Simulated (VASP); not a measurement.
# Na3Ca (Fm-3m) in VASP: a series of runs, part 2 of 2

VASP 6.6.1. The steps go on from the part before.

### Step 4. Single point, r2SCAN

This run uses another cell than the first one, of 42.54 Å³/atom.

Contents of POSCAR:

```
Na3Ca
1.0
    0.0000000000      4.3981671241      4.3981671241
    4.3981671241      0.0000000000      4.3981671241
    4.3981671241      4.3981671241      0.0000000000
Na Ca
3 1
Direct
    0.2500000000      0.2500000000      0.2500000000
    0.7500000000      0.7500000000      0.7500000000
    0.5000000000      0.5000000000      0.5000000000
    0.0000000000      0.0000000000      0.0000000000
```

Contents of INCAR.step1:

```
PREC = Accurate ; ENCUT = 520
ISMEAR = 1 ; SIGMA = 0.1
LREAL = F ; LASPH = T
NELM = 80 ; NBANDS = 24
GGA = PE ; ALGO = Normal
EDIFF = 1E-4 ; LWAVE = T
LCHARG = F
```

Contents of INCAR.step2:

```
PREC = Accurate ; ENCUT = 520
EDIFF = 1E-6 ; ISMEAR = 1
SIGMA = 0.1 ; LREAL = F
LASPH = T ; NELM = 80
ALGO = Normal ; ISIF = 2
LWAVE = F ; LCHARG = T
METAGGA = R2SCAN ; LMIXTAU = T
LELF = T ; LVHAR = T
NBANDS = 24 ; ISTART = 1
```

Contents of KPOINTS:

```
regular mesh
0
Gamma
  5 5 5
```

Potentials or basis: VASP PAW PBE potentials, release 64 (Na_pv, Ca_sv).

Started as:

```sh
$ cat potpaw_PBE.64/Na_pv/POTCAR potpaw_PBE.64/Ca_sv/POTCAR > POTCAR
$ cp INCAR.step1 INCAR
$ mpirun -np 1 vasp_std > vasp.out
$ cp INCAR.step2 INCAR
$ mpirun -np 1 vasp_std > vasp.out
```

OUTCAR:

```text
PREC = Accurate
   ENCUT = 520
   EDIFF = 1E-6
   ISMEAR = 1
   LREAL = F
   LASPH = T
   NELM = 80
   ISIF = 2
   METAGGA = R2SCAN
   ISTART = 1

 ion  position               nearest neighbor table
   1  0.250  0.250  0.250-
   2  0.750  0.750  0.750-
   3  0.500  0.500  0.500-
   4  0.000  0.000  0.000-

  LATTYP: Found a face centered cubic cell.
 ALAT       =     8.7963342482

  Lattice vectors:

 A1 = (   0.0000000000,   4.3981671241,   4.3981671241)
 A2 = (   4.3981671241,   0.0000000000,   4.3981671241)
 A3 = (   4.3981671241,   4.3981671241,   0.0000000000)

Analysis of symmetry for initial positions (statically):
=====================================================================
 Subroutine PRICEL returns:
 Original cell was already a primitive cell.

 Routine SETGRP: Setting up the symmetry group for a
 face centered cubic supercell.

 Subroutine GETGRP returns: Found 48 space group operations
 (whereof 48 operations were pure point group operations)
 out of a pool of 48 trial point group operations.

The static configuration has the point symmetry O_h .

Analysis of symmetry for dynamics (positions and initial velocities):
=====================================================================
 Subroutine PRICEL returns:
 Original cell was already a primitive cell.

 Routine SETGRP: Setting up the symmetry group for a
 face centered cubic supercell.

 Subroutine GETGRP returns: Found 48 space group operations
 (whereof 48 operations were pure point group operations)
 out of a pool of 48 trial point group operations.

The dynamic configuration has the point symmetry O_h .

 Subroutine INISYM returns: Found 48 space group operations
 (whereof 48 operations are pure point group operations),
 and found     1 'primitive' translations

[... 99 lines left out ...]
   EFERMI_NEDOS =   21; number of points for ismear=-14 and -15
   IALGO  =     38    algorithm
   IMIX   =      4    mixing-type and parameters
     AMIX     =   0.40;   BMIX     =  1.00
     AMIX_MAG =   1.60;   BMIX_MAG =  1.00
  volume/ion in A,a.u.               =      42.54       287.07
  Fermi-wavevector in a.u.,A,eV,Ry     =   0.928069  1.753796 11.718866  0.861312
  Thomas-Fermi vector in A             =   2.054206
   LORBIT       =      0    0 simple, 1 ext, 2 COOP (PROOUT), +10 PAW based schemes
   METAGGA = R2SCAN    functional components
   LHFCALC =     F    Hartree Fock is set to
   AEXX    =    0.0000 exact exchange contribution
   IVDW    =     0    specifies the selected vdW correction
   LEPSILON=     F    determine dielectric tensor
   LRPA    =     F    only Hartree local field effects (RPA)
 non-spin polarized calculation
 Methfessel and Paxton  Order N= 1 SIGMA  =   0.10
  energy-cutoff  :      520.00
  volume of cell :      170.16
 maximum number of plane-waves:      4621
 NGX is ok and might be reduce to    48
   NGX = 23   NGY = 23   NGZ = 23

 number of electron      31.0000012 magnetization

 Free energy of the ion-electron system (eV)
  ---------------------------------------------------
  ext. energy  EPLUGINS =         0.00000000
  ---------------------------------------------------
  free energy    TOTEN  =       -17.35404000 eV

  energy without entropy =      -17.34731303  energy(sigma->0) =      -17.35179768

 E-fermi :   0.4586     XC(G=0):  -7.0154

 val. band max:        0.4442717764   @ k =  -0.2000   0.2000   0.0000
 cond. band min:       0.4694622420   @ k =  -0.4000   0.2000   0.0000
 fundamental gap:      0.0251904656
 Fermi energy:         0.4585858840

 k-point     1 :       0.0000    0.0000    0.0000
  band No.  band energies     occupation
      1     -44.4484      2.00000
      2     -25.3339      2.00000
      3     -25.3337      2.00000
      4     -25.3337      2.00000
      5     -25.2931      2.00000
      6     -25.2928      2.00000
[... 259 lines left out ...]
     23       4.2276      0.00000
     24       4.8844      0.00000

------------------------ aborting loop because EDIFF is reached ----------------------------------------

  FORCE on cell =-STRESS in cart. coord.  units (eV):
  Direction    XX          YY          ZZ          XY          YZ          ZX
  --------------------------------------------------------------------------------------
  -------------------------------------------------------------------------------------
  Total       -0.8033796     -0.8033796     -0.8033796      0.0000000      0.0000000     -0.0000000
  in kB       -7.5646038     -7.5646038     -7.5646038      0.0000000      0.0000000     -0.0000000
  external PRESSURE =      -7.5646038 kB  Pullay stress =       0.0000000 kB

 VOLUME and BASIS-vectors are now :
 -----------------------------------------------------------------------------
  energy-cutoff  :      520.00
  volume of cell :      170.16
      direct lattice vectors                 reciprocal lattice vectors
     0.000000000  4.398167124  4.398167124    -0.113683720  0.113683720  0.113683720
     4.398167124  0.000000000  4.398167124     0.113683720 -0.113683720  0.113683720
     4.398167124  4.398167124  0.000000000     0.113683720  0.113683720 -0.113683720

 POSITION                                       TOTAL-FORCE (eV/Angst)
 -----------------------------------------------------------------------------------
      2.19908      2.19908      2.19908        -0.000000     -0.000000      0.000000
      6.59725      6.59725      6.59725         0.000000      0.000000     -0.000000
      4.39817      4.39817      4.39817        -0.000000      0.000000      0.000000
      0.00000      0.00000      0.00000        -0.000000      0.000000      0.000000
 -----------------------------------------------------------------------------------
    total drift:                               -0.000000     -0.000000      0.000000

  FREE ENERGIE OF THE ION-ELECTRON SYSTEM (eV)
  ---------------------------------------------------
  free  energy   TOTEN  =       -17.3540400004 eV

  energy  without entropy=      -17.3473130348  energy(sigma->0) =      -17.35179768
```

OUTCAR.step1:

```text
PREC = Accurate
   ENCUT = 520
   ISMEAR = 1
   LREAL = F
[... 482 lines left out ...]
      2.19908      2.19908      2.19908         0.000000      0.000000      0.000000
      6.59725      6.59725      6.59725        -0.000000     -0.000000     -0.000000
      4.39817      4.39817      4.39817         0.000000     -0.000000      0.000000
      0.00000      0.00000      0.00000         0.000000     -0.000000      0.000000
 -----------------------------------------------------------------------------------
    total drift:                               -0.000000     -0.000000      0.000000

  FREE ENERGIE OF THE ION-ELECTRON SYSTEM (eV)
  ---------------------------------------------------
  free  energy   TOTEN  =        -5.5204766531 eV

  energy  without entropy=       -5.5139076117  energy(sigma->0) =       -5.51828697
```

Run time: 2.4 min. Hardware: 1 thread of AMD EPYC 9R45 (Zen 5), shared host; peak memory 0.34 GiB.

What came out:

| Item | Value |
| --- | --- |
| Free energy | -17.3540 eV |
| Pressure | -0.8 GPa |
| Band gap on the k mesh | zero (an odd number of electrons rules out a gap without spin polarisation) |

Caveat: the PAW data sets were made with another functional, which shifts forces and pressure a little.

### Step 5. Summary

```tsv
cell	gap on the mesh (eV)	pressure (GPa)
a = 6.068 Å, angles 60.0°, 4 atoms	none	-0.1
a = 6.145 Å, angles 60.0°, 4 atoms	none	-0.4
a = 6.220 Å, angles 60.0°, 4 atoms	none	-0.8
```

Alike in all rows: task single point; level r2SCAN; potentials or basis VASP PAW PBE potentials, release 64 (Na_pv, Ca_sv); no spin polarisation; k mesh 5 × 5 × 5; cutoff (eV) 520; smearing methfessel-paxton 0.1 eV.

Caveats: the PAW data sets were made with another functional, which shifts forces and pressure a little.

Total energies depend on the potentials used, so only differences within one code and one set of settings carry meaning.
